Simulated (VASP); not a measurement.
# CrN (P-6m2) in VASP: a series of runs

One crystal, CrN, is run at these levels: PBEsol; tasks: equation of state.

All numbers are computed with VASP 6.6.1; they aren't measurements. Logs are shortened: lines on timing, memory, paths and dates and some standing lists are left out, and cuts for length are marked.

### Step 1. The crystal as given

It takes space group P-6m2 (No. 187, hexagonal). Conventional cell: a = 2.649 Å, b = 2.649 Å, c = 2.566 Å, α = 90.00°, β = 90.00°, γ = 120.00°. Cr (site symmetry -6m2) is surrounded by 6 N at 2.00 Å. Around N (site symmetry -6m2) lie 6 Cr at 2.00 Å.

The cell comes from a database or a generator and needn't be the stable form of this composition.

### Step 2. Equation of state, PBEsol, collinear spin, ferromagnetic start, 7.49 Å³/atom (a relaxed cell with its volume scaled by 0.96)

INCAR reads:

```
SYSTEM = CrN
PREC = Accurate ; ENCUT = 520
EDIFF = 1E-6 ; ISMEAR = -1
SIGMA = 0.05 ; LREAL = .False.
LASPH = .True. ; NELM = 120
ALGO = Normal ; ISIF = 2
LWAVE = .False. ; LCHARG = .False.
ISPIN = 2 ; MAGMOM = 3 0
LORBIT = 11 ; LMAXMIX = 4
GGA = PS
```

KPOINTS reads:

```
regular mesh
0
Gamma
  10 10 8
  0 0 0
```

POSCAR reads:

```
CrN                                     
1.0
    2.6135100852      0.0000000000      0.0000000000
   -1.3067550427      2.2633661269      0.0000000000
   -0.0000000000      0.0000000000      2.5313319587
  Cr              N             
     1     1
Direct
     0.6666666667000030    0.3333333332999970    0.5000000000000000
     0.3333333332999970    0.6666666667000030    0.0000000000000000
```

Potentials or basis: VASP PAW PBE potentials, release 64 (Cr_pv, N).

Run with:

```bash
> cat potpaw_PBE.64/Cr_pv/POTCAR potpaw_PBE.64/N/POTCAR > POTCAR
> mpirun -np 1 vasp_std > vasp.out
```

OUTCAR:

```text
SYSTEM = CrN
   PREC = Accurate
   ENCUT = 520
   EDIFF = 1E-6
   ISMEAR = -1
   LREAL = .False.
   LASPH = .True.
   NELM = 120
   ISIF = 2
   ISPIN = 2
   LORBIT = 11
   GGA = PS

 ion  position               nearest neighbor table
   1  0.667  0.333  0.500-   2 1.97   2 1.97   2 1.97   2 1.97   2 1.97   2 1.97
   2  0.333  0.667  0.000-   1 1.97   1 1.97   1 1.97   1 1.97   1 1.97   1 1.97

  LATTYP: Found a hexagonal cell.
 ALAT       =     2.6135100852
 C/A-ratio  =     0.9685564150

  Lattice vectors:

 A1 = (   2.6135100852,   0.0000000000,   0.0000000000)
 A2 = (  -1.3067550427,   2.2633661269,   0.0000000000)
 A3 = (   0.0000000000,   0.0000000000,   2.5313319587)

Analysis of symmetry for initial positions (statically):
=====================================================================
 Subroutine PRICEL returns:
 Original cell was already a primitive cell.

 Routine SETGRP: Setting up the symmetry group for a
 hexagonal supercell.

 Subroutine GETGRP returns: Found 12 space group operations
 (whereof 12 operations were pure point group operations)
 out of a pool of 24 trial point group operations.

The static configuration has the point symmetry D_3h.

Analysis of symmetry for dynamics (positions and initial velocities):
=====================================================================
 Subroutine PRICEL returns:
 Original cell was already a primitive cell.

 Routine SETGRP: Setting up the symmetry group for a
 hexagonal supercell.

 Subroutine GETGRP returns: Found 12 space group operations
 (whereof 12 operations were pure point group operations)
 out of a pool of 24 trial point group operations.

The dynamic configuration has the point symmetry D_3h.

Analysis of structural, dynamic, and magnetic symmetry:
=====================================================================
 Subroutine PRICEL returns:
 Original cell was already a primitive cell.

 Routine SETGRP: Setting up the symmetry group for a
 hexagonal supercell.

 Subroutine GETGRP returns: Found 12 space group operations
 (whereof 12 operations were pure point group operations)
 out of a pool of 24 trial point group operations.

The overall configuration has the point symmetry D_3h.

 Subroutine INISYM returns: Found 12 space group operations
 (whereof 12 operations are pure point group operations),
 and found     1 'primitive' translations

----------------------------------------------------------------------------------------

                                     Primitive cell

  volume of cell :      14.9737

[... 141 lines left out ...]
 val. band max:       13.0690746741   @ k =   0.3000   0.3000   0.1250
 cond. band min:      13.0941438050   @ k =   0.2000   0.1000   0.0000
 fundamental gap:      0.0250691309
 Fermi energy:        13.0796957554

 spin component 1

 k-point     1 :       0.0000    0.0000    0.0000
  band No.  band energies     occupation
      1     -30.8418      1.00000
      2     -30.5238      1.00000
      3     -30.5238      1.00000
      4      -6.1907      1.00000
      5       8.1574      1.00000
      6       8.1574      1.00000
      7       8.5940      1.00000
      8      10.3963      1.00000
      9      13.4296      0.00091
     10      13.4296      0.00091
     11      15.6603      0.00000
     12      15.6603      0.00000
     13      19.4347      0.00000
     14      19.6893      0.00000
[... 379 lines left out ...]
      3     -30.6936      1.00000
      4      -3.2138      1.00000
      5       3.9632      1.00000
      6       7.2872      1.00000
      7       8.3052      1.00000
      8      10.2713      1.00000
      9      13.3351      0.00601
     10      14.2000      0.00000
     11      14.6332      0.00000
     12      16.6257      0.00000
     13      19.4402      0.00000
     14      23.7324      0.00000

 [... further k-points ...]

 spin component 2

 k-point     1 :       0.0000    0.0000    0.0000
  band No.  band energies     occupation
      1     -30.8418      1.00000
      2     -30.5238      1.00000
      3     -30.5238      1.00000
      4      -6.1908      1.00000
      5       8.1573      1.00000
      6       8.1573      1.00000
      7       8.5939      1.00000
      8      10.3963      1.00000
      9      13.4295      0.00091
     10      13.4295      0.00091
     11      15.6602      0.00000
     12      15.6602      0.00000
     13      19.4349      0.00000
     14      19.6893      0.00000
[... 379 lines left out ...]
      3     -30.6936      1.00000
      4      -3.2139      1.00000
      5       3.9631      1.00000
      6       7.2871      1.00000
      7       8.3051      1.00000
      8      10.2712      1.00000
      9      13.3350      0.00602
     10      14.1999      0.00000
     11      14.6332      0.00000
     12      16.6257      0.00000
     13      19.4404      0.00000
     14      23.7325      0.00000

 [... further k-points ...]

------------------------ aborting loop because EDIFF is reached ----------------------------------------

  FORCE on cell =-STRESS in cart. coord.  units (eV):
  Direction    XX          YY          ZZ          XY          YZ          ZX
  --------------------------------------------------------------------------------------
  -------------------------------------------------------------------------------------
  Total        1.5636970      1.5636970      1.9184672     -0.0000000      0.0000000      0.0000000
  in kB      167.3150797    167.3150797    205.2753803     -0.0000000      0.0000000      0.0000000
  external PRESSURE =     179.9685132 kB  Pullay stress =       0.0000000 kB

 VOLUME and BASIS-vectors are now :
 -----------------------------------------------------------------------------
  energy-cutoff  :      520.00
  volume of cell :       14.97
      direct lattice vectors                 reciprocal lattice vectors
     2.613510085  0.000000000  0.000000000     0.382627182  0.220909907  0.000000000
    -1.306755043  2.263366127  0.000000000     0.000000000  0.441819813  0.000000000
     0.000000000  0.000000000  2.531331959     0.000000000  0.000000000  0.395048937

 POSITION                                       TOTAL-FORCE (eV/Angst)
 -----------------------------------------------------------------------------------
      1.30676      0.75446      1.26567         0.000000     -0.000000      0.000000
     -0.00000      1.50891      0.00000        -0.000000      0.000000      0.000000
 -----------------------------------------------------------------------------------
    total drift:                               -0.000001      0.000000      0.000000

  FREE ENERGIE OF THE ION-ELECTRON SYSTEM (eV)
  ---------------------------------------------------
  free  energy   TOTEN  =       -20.2642577337 eV

  energy  without entropy=      -20.2552189776  energy(sigma->0) =      -20.25973836

 total charge

# of ion       s       p       d       tot
------------------------------------------
    1        0.363   6.526   4.522  11.412
    2        1.246   2.511   0.000   3.757
--------------------------------------------------
tot          1.610   9.037   4.522  15.169

 magnetization (x)

# of ion       s       p       d       tot
------------------------------------------
    1       -0.000  -0.000  -0.000  -0.000
    2       -0.000  -0.000   0.000  -0.000
--------------------------------------------------
tot         -0.000  -0.000  -0.000  -0.000
```

OSZICAR:

```text
N       E                     dE             d eps       ncg     rms          rms(c)
DAV:   1     0.134073752688E+03    0.13407E+03   -0.10324E+04  3928   0.151E+03
DAV:   2    -0.185757245618E+02   -0.15265E+03   -0.14416E+03  4124   0.382E+02
DAV:   3    -0.237887068168E+02   -0.52130E+01   -0.51493E+01  4706   0.791E+01
DAV:   4    -0.238347889716E+02   -0.46082E-01   -0.45949E-01  4960   0.744E+00
DAV:   5    -0.238352557986E+02   -0.46683E-03   -0.46604E-03  4424   0.689E-01    0.312E+01
DAV:   6    -0.218812618984E+02    0.19540E+01   -0.18465E+01  4662   0.754E+01    0.117E+01
DAV:   7    -0.204136101979E+02    0.14677E+01   -0.54688E+00  4482   0.437E+01    0.826E+00
DAV:   8    -0.202648047648E+02    0.14881E+00   -0.43549E-01  4026   0.112E+01    0.211E+00
DAV:   9    -0.202636557618E+02    0.11490E-02   -0.27518E-02  4124   0.204E+00    0.648E-01
DAV:  10    -0.202644228830E+02   -0.76712E-03   -0.24417E-03  4326   0.749E-01    0.222E-01
DAV:  11    -0.202642499418E+02    0.17294E-03   -0.75589E-04  4574   0.461E-01    0.791E-02
DAV:  12    -0.202642561731E+02   -0.62313E-05   -0.87967E-05  4166   0.109E-01    0.347E-02
DAV:  13    -0.202642578618E+02   -0.16887E-05   -0.14508E-05  4328   0.375E-02    0.152E-02
DAV:  14    -0.202642577337E+02    0.12814E-06   -0.11932E-06  2438   0.115E-02
   1 F= -.20264258E+02 E0= -.20259738E+02  d E =-.903876E-02  mag=     0.0001
```

Wall time 16 s (1 thread of Intel Xeon Platinum 8488C (Sapphire Rapids), shared host); peak memory 0.15 GiB.

What came out:

```yaml
Free_energy: -20.2643 eV
Pressure: 18.0 GPa
Band_gap_on_the_k_mesh: none (metal or under the smearing width)
Net_moment: 0.00 μB per cell
Valence_electrons_inside_the_program's_atomic_spheres: Cr 11.41; N 3.76
```

Caveat: the starting moments collapsed, and a magnetic state may lie lower; the PAW data sets were made with another functional, which shifts forces and pressure a little.

### Step 3. Equation of state, PBEsol, collinear spin, ferromagnetic start, 7.64 Å³/atom (a relaxed cell with its volume scaled by 0.98)

INCAR is that of step 2.

KPOINTS is that of step 2.

POSCAR reads:

```
CrN                                     
1.0
    2.6315348623      0.0000000000      0.0000000000
   -1.3157674312      2.2789760417      0.0000000000
   -0.0000000000      0.0000000000      2.5487899722
  Cr              N             
     1     1
Direct
     0.6666666667000030    0.3333333332999970    0.5000000000000000
     0.3333333332999970    0.6666666667000030    0.0000000000000000
```

Potentials or basis: VASP PAW PBE potentials, release 64 (Cr_pv, N).

Run with:

```bash
> cat potpaw_PBE.64/Cr_pv/POTCAR potpaw_PBE.64/N/POTCAR > POTCAR
> mpirun -np 1 vasp_std > vasp.out
```

Run time: 17 s. Hardware: 1 thread of Intel Xeon Platinum 8488C (Sapphire Rapids), shared host; peak memory 0.15 GiB.

The run converged. Its results:

* Free energy: -20.2905 eV
* Pressure: 8.7 GPa
* Band gap on the k mesh: none (metal or under the smearing width)
* Net moment: 0.00 μB per cell
* Valence electrons inside the program's atomic spheres: Cr 11.34; N 3.74

Caveat: the starting moments collapsed, and a magnetic state may lie lower; the PAW data sets were made with another functional, which shifts forces and pressure a little.

### Step 4. Equation of state, PBEsol, collinear spin, ferromagnetic start, 7.80 Å³/atom

INCAR is that of step 3.

KPOINTS is that of step 3.

POSCAR reads:

```
CrN                                     
1.0
    2.6493160426      0.0000000000      0.0000000000
   -1.3246580214      2.2943749956      0.0000000000
   -0.0000000000      0.0000000000      2.5660120485
  Cr              N             
     1     1
Direct
     0.6666666667000030    0.3333333332999970    0.5000000000000000
     0.3333333332999970    0.6666666667000030    0.0000000000000000
```

Run with:

```bash
> cat potpaw_PBE.64/Cr_pv/POTCAR potpaw_PBE.64/N/POTCAR > POTCAR
> mpirun -np 1 vasp_std > vasp.out
```

It took 17 s on 1 thread of Intel Xeon Platinum 8488C (Sapphire Rapids), shared host; peak memory 0.15 GiB.

Results (log left out):

- Free energy: -20.2995 eV
- Pressure: 0.3 GPa
- Band gap on the k mesh: none (metal or under the smearing width)
- Net moment: 0.00 μB per cell
- Valence electrons inside the program's atomic spheres: Cr 11.28; N 3.72

Caveat: the starting moments collapsed, and a magnetic state may lie lower; the PAW data sets were made with another functional, which shifts forces and pressure a little.

### Step 5. Equation of state, PBEsol, collinear spin, ferromagnetic start, 7.95 Å³/atom (a relaxed cell with its volume scaled by 1.02)

INCAR is that of step 4.

KPOINTS is that of step 4.

POSCAR reads:

```
CrN                                     
1.0
    2.6668616933      0.0000000000      0.0000000000
   -1.3334308467      2.3095699748      0.0000000000
   -0.0000000000      0.0000000000      2.5830060010
  Cr              N             
     1     1
Direct
     0.6666666667000030    0.3333333332999970    0.5000000000000000
     0.3333333332999970    0.6666666667000030    0.0000000000000000
```

Run with:

```bash
> cat potpaw_PBE.64/Cr_pv/POTCAR potpaw_PBE.64/N/POTCAR > POTCAR
> mpirun -np 1 vasp_std > vasp.out
```

Run time: 17 s. Hardware: 1 thread of Intel Xeon Platinum 8488C (Sapphire Rapids), shared host; peak memory 0.15 GiB.

The run converged. Its results:

* Free energy: -20.2931 eV
* Pressure: -7.2 GPa
* Band gap on the k mesh: none (metal or under the smearing width)
* Net moment: 0.00 μB per cell
* Valence electrons inside the program's atomic spheres: Cr 11.22; N 3.71

Caveat: the starting moments collapsed, and a magnetic state may lie lower; the PAW data sets were made with another functional, which shifts forces and pressure a little.

### Step 6. Equation of state, PBEsol, collinear spin, ferromagnetic start, 8.11 Å³/atom (a relaxed cell with its volume scaled by 1.04)

INCAR is that of step 5.

KPOINTS is that of step 5.

POSCAR reads:

```
CrN                                     
1.0
    2.6841794623      0.0000000000      0.0000000000
   -1.3420897312      2.3245676027      0.0000000000
   -0.0000000000      0.0000000000      2.5997792372
  Cr              N             
     1     1
Direct
     0.6666666667000030    0.3333333332999970    0.5000000000000000
     0.3333333332999970    0.6666666667000030    0.0000000000000000
```

Potentials or basis: VASP PAW PBE potentials, release 64 (Cr_pv, N).

Run with:

```bash
> cat potpaw_PBE.64/Cr_pv/POTCAR potpaw_PBE.64/N/POTCAR > POTCAR
> mpirun -np 1 vasp_std > vasp.out
```

Run time: 17 s. Hardware: 1 thread of Intel Xeon Platinum 8488C (Sapphire Rapids), shared host; peak memory 0.15 GiB.

Results (log left out):

```yaml
Free_energy: -20.2728 eV
Pressure: -13.9 GPa
Band_gap_on_the_k_mesh: none (metal or under the smearing width)
Net_moment: 0.00 μB per cell
Valence_electrons_inside_the_program's_atomic_spheres: Cr 11.16; N 3.69
```

Caveat: the starting moments collapsed, and a magnetic state may lie lower; the PAW data sets were made with another functional, which shifts forces and pressure a little.

### Step 7. Equation of state, PBEsol, collinear spin, ferromagnetic start

No new run: the results of the series are fitted here.

Results:

| Item | Value |
| --- | --- |
| Equilibrium volume | 7.81 Å³/atom |
| Bulk modulus at fixed shape and positions | 394 GPa |
| Pressure derivative of the bulk modulus | 4.4 (rough: it moves with the points fitted) |

Energy against volume, from the lowest point:
```csv
volume (Å³/atom),energy (meV/atom)
7.487,17.62
7.643,4.51
7.799,0.00
7.955,3.21
8.111,13.36
```

Caveat: the cell was scaled at fixed shape and fractional positions, which overstates the stiffness of a crystal with free parameters, most of all of layers and chains; the PAW data sets were made with another functional, which shifts forces and pressure a little.
